Copper's bulk modulus is well known, so it can test both a new pressure cell and a density functional. "Synchrotron X-ray powder diffraction under high pressures up to 33 MPa for mechanoresponsive materials" (2023, doi:10.1107/S160057752300108X) reports 139 ± 13 GPa for 99.99 % pure powder compressed in acetone.

(a) Why is the error so large, and can a modulus measured between 5 and 33 MPa be compared with one calculated at zero pressure?

Solution. With the paper's linear compressibility, 0.0024 GPa⁻¹, the cell edge shrinks by only about 0.0002 Å over this range, while each edge is known to ±0.00002 Å. An error near one tenth follows. The authors concede that work over GPa ranges reaches errors several times smaller, and caution that anharmonicity could make the modulus in their range differ from a zero-pressure value drawn from such work. The fits below give pressure derivatives of 4.9 to 5.1 (3.15 for the one with coarse settings), so 33 MPa changes the modulus by at most about 0.2 GPa. The authors find their result consistent with a reported 140 GPa.

(b) Which calculations suit this quantity, and what do they return?

Solution. Semilocal functionals usually describe the elasticity of a simple metal at little cost. LDA is expected to bind too strongly and PBE to overcorrect, with PBEsol and r2SCAN in between; D3(BJ) adds dispersion. VASP 6.6.1 supplied energies at seven volumes for each Birch–Murnaghan fit. Elastic tensors, with a denser mesh and wider smearing, check two of the fits.

quantity            level                                           computed  measured  computed − measured  CPU time in min (processor)
bulk modulus (GPa)  PBE, coarse k mesh, 300 eV (equation of state)  148.2     139 ± 13  +9.2 (+6.6 %)        0.25 (Xeon 8488C)
                    LDA (equation of state)                         182.9               +43.9 (+31.5 %)      3 (Xeon 8259CL)
                    PBE (equation of state)                         137.4               −1.6 (−1.2 %)        0.96 (Xeon 6975P)
                    PBE+D3(BJ) (equation of state)                  162.2               +23.2 (+16.7 %)      1 (Xeon 6975P)
                    PBE (elastic tensor)                            137.9               −1.1 (−0.8 %)        57 (Xeon 8488C)
                    PBEsol (equation of state)                      163.1               +24.1 (+17.3 %)      1 (Xeon 6975P)
                    PBEsol (elastic tensor)                         164.4               +25.4 (+18.3 %)      110 (EPYC 7R13)
                    r2SCAN (equation of state)                      158.4               +19.4 (+14.0 %)      11 (Xeon 8259CL)

The two routes agree to better than 1 % for PBE and PBEsol. The r2SCAN elastic constants timed out, and those for LDA, like an AM05 relaxation, were not finished in time. A fit took at most 11 CPU minutes, a tensor one to two hours.

In this LDA point, ENCUT and the k mesh set the precision; the fit takes the energy, while part (c) uses the line "external PRESSURE".

Input file:

    === INCAR ===
    SYSTEM = Cu
    PREC = Accurate
    ENCUT = 600
    EDIFF = 1E-7
    ISMEAR = 1
    SIGMA = 0.1
    LREAL = .FALSE.
    LASPH = .TRUE.
    NELM = 80
    ALGO = Normal
    ISIF = 2
    LWAVE = .FALSE.
    LCHARG = .FALSE.
    GGA = CA
    IBRION = 2
    NSW = 40
    EDIFFG = -0.01
    === KPOINTS ===
    regular mesh
    0
    G
      18 18 18
      0 0 0
    === POSCAR ===
    Cu
    1.0
        0.0000000000      1.7855911389      1.7855911389
        1.7855911389      0.0000000000      1.7855911389
        1.7855911389      1.7855911389      0.0000000000
      Cu
         1
    Direct
         0.0000000000000000    0.0000000000000000    0.0000000000000000
    === PAW datasets ===
    Cu (LDA set)
    [the cell comes from an earlier relaxation]

Command:

    mpirun -np 1 vasp_std > vasp.out

What it prints ([...] marks what is left out):

    --- OSZICAR ---
    N       E                     dE             d eps       ncg     rms          rms(c)
    [...]
    DAV:  11    -0.469826605318E+01   -0.17941E-05   -0.16183E-06  5060   0.170E-02    0.890E-04
    DAV:  12    -0.469826604280E+01    0.10387E-07   -0.54293E-08  2282   0.507E-03
       1 F= -.46982660E+01 E0= -.46982557E+01  d E =-.469827E+01
    --- OUTCAR ---
     Subroutine INISYM returns: Found 48 space group operations
     Found    195 irreducible k-points:
       k-points           NKPTS =    195   k-points in BZ     NKDIM =    195   number of bands    NBANDS=      9
    [...]
      in kB      -65.3688636    -65.3688636    -65.3688636      0.0000000     -0.0000000      0.0000000
      external PRESSURE =     -65.3688636 kB  Pullay stress =       0.0000000 kB
    [...]
     VOLUME and BASIS-vectors are now :
      energy-cutoff  :      600.00
      volume of cell :       11.39
          direct lattice vectors                 reciprocal lattice vectors
         0.000000000  1.785591139  1.785591139    -0.280019311  0.280019311  0.280019311
         1.785591139  0.000000000  1.785591139     0.280019311 -0.280019311  0.280019311
         1.785591139  1.785591139  0.000000000     0.280019311  0.280019311 -0.280019311
    [...]
     POSITION                                       TOTAL-FORCE (eV/Angst)
          0.00000      0.00000      0.00000         0.000000      0.000000      0.000000
    [...]
      FREE ENERGIE OF THE ION-ELECTRON SYSTEM (eV)
      free  energy   TOTEN  =        -4.6982660428 eV
      energy  without entropy=       -4.6982348680  energy(sigma->0) =       -4.69825565
    [...]
     reached required accuracy - stopping structural energy minimisation
    [...]

Time: 31 s of wall time (31 s of CPU time) on 1 MPI rank of Intel Xeon Platinum 8259CL at 2.50GHz (Skylake/Cascade Lake), shared host; peak memory 0.14 GiB.

(c) What does the comparison decide, and why do the levels disagree?

Solution. As computed, only the plain PBE rows lie within the measured error. But the nuclei are static, which leaves out a softening by zero-point and thermal motion. Its size was not computed here; as recalled, it is roughly 5 to 10 % if the powder was near room temperature. Spin–orbit coupling is also absent, but should matter little in copper. With the softening allowed for, LDA still lies above the error band, PBE with the finer settings drops to around its lower edge, PBEsol and PBE+D3 come near its upper edge, and r2SCAN falls inside. The measurement speaks against LDA's value, which stays about two to three times the stated error too high, and cannot rank the others.

Much of the disagreement comes from the cell. The measured edge, extrapolated to zero pressure, is 3.613 Å. The relaxed ones are 3.525 (LDA), 3.569 (PBE+D3), 3.57 (PBEsol), 3.582 (r2SCAN), 3.636 (PBE) and 3.68 Å (RPBE). The LDA point above has an edge of twice the printed 1.7856 Å, still shorter than measured, and is under a tension of 6.5 GPa. With LDA's pressure derivative of 4.955, its modulus there has already fallen from 182.9 to about 150 GPa, so most of LDA's excess stems from its short bonds.

PBE errs the other way: its cell is 0.6 % longer than the measured one, which softens it by about 9 %. Against a cell freed of thermal and zero-point expansion the excess would be larger still. This softening acts in the same direction as the missing thermal one, so PBE's close agreement is probably in part a cancellation.

The next run, again PBE, halves both the cutoff and the mesh divisions.

The input, as changes against the previous one (- removed, + added):

    -INCAR: ENCUT = 600
    -INCAR: GGA = CA
    +INCAR: ENCUT = 300
    +INCAR: GGA = PE
    -KPOINTS: Gamma 18 18 18
    +KPOINTS: Gamma 9 9 9
    -POSCAR: 0.00000 1.78559 1.78559
    -POSCAR: 1.78559 0.00000 1.78559
    -POSCAR: 1.78559 1.78559 0.00000
    +POSCAR: 0.00000 1.76897 1.76897
    +POSCAR: 1.76897 0.00000 1.76897
    +POSCAR: 1.76897 1.76897 0.00000
    -PAW: Cu (LDA set)
    +PAW: Cu (PBE set)

Command:

    mpirun -np 1 vasp_std > vasp.out

What it prints ([...] marks what is left out):

    --- OSZICAR ---
    N       E                     dE             d eps       ncg     rms          rms(c)
    [...]
    DAV:  13    -0.370290094861E+01   -0.10463E-06   -0.22999E-09   355   0.100E-03    0.153E-05
    DAV:  14    -0.370290095720E+01   -0.85895E-08   -0.10899E-10   326   0.144E-04
       1 F= -.37029010E+01 E0= -.37028799E+01  d E =-.370290E+01
    --- OUTCAR ---
     Subroutine INISYM returns: Found 48 space group operations
     Found     35 irreducible k-points:
       k-points           NKPTS =     35   k-points in BZ     NKDIM =     35   number of bands    NBANDS=      9
    [...]
      in kB      105.0217047    105.0217047    105.0217047     -0.0000000      0.0000000      0.0000000
      external PRESSURE =     105.0217047 kB  Pullay stress =       0.0000000 kB
    [...]
     VOLUME and BASIS-vectors are now :
      energy-cutoff  :      300.00
      volume of cell :       11.07
          direct lattice vectors                 reciprocal lattice vectors
         0.000000000  1.768970411  1.768970411    -0.282650290  0.282650290  0.282650290
         1.768970411  0.000000000  1.768970411     0.282650290 -0.282650290  0.282650290
         1.768970411  1.768970411  0.000000000     0.282650290  0.282650290 -0.282650290
    [...]
     POSITION                                       TOTAL-FORCE (eV/Angst)
          0.00000      0.00000      0.00000         0.000000     -0.000000      0.000000
    [...]
      FREE ENERGIE OF THE ION-ELECTRON SYSTEM (eV)
      free  energy   TOTEN  =        -3.7029009572 eV
      energy  without entropy=       -3.7028377997  energy(sigma->0) =       -3.70287990
    [...]
     reached required accuracy - stopping structural energy minimisation
    [...]

Time: 2.9 s of wall time (2.3 s of CPU time) on 1 MPI rank of Intel Xeon Platinum 8488C (Sapphire Rapids), shared host; peak memory 0.11 GiB.

Its electronic steps converge, and these coarse settings give a relaxed edge of 3.612 Å, the nearest to experiment, and a fitted modulus within the measured error. Yet with the finer settings PBE gives an edge of 3.636 Å and a modulus 10.8 GPa lower, so the good edge is an accident of coarse settings. The seven coarse energies are in fact lowest at the point with an edge of 3.636 Å, so they contradict the relaxed edge, which follows the stress. That points to the low cutoff, which can falsify the stress; lowering only one of the two settings would test this.

1 further measured value of the paper is not compared: no like quantity was computed, the conditions lie outside the computed range, the units could not be converted, or the value follows from others.
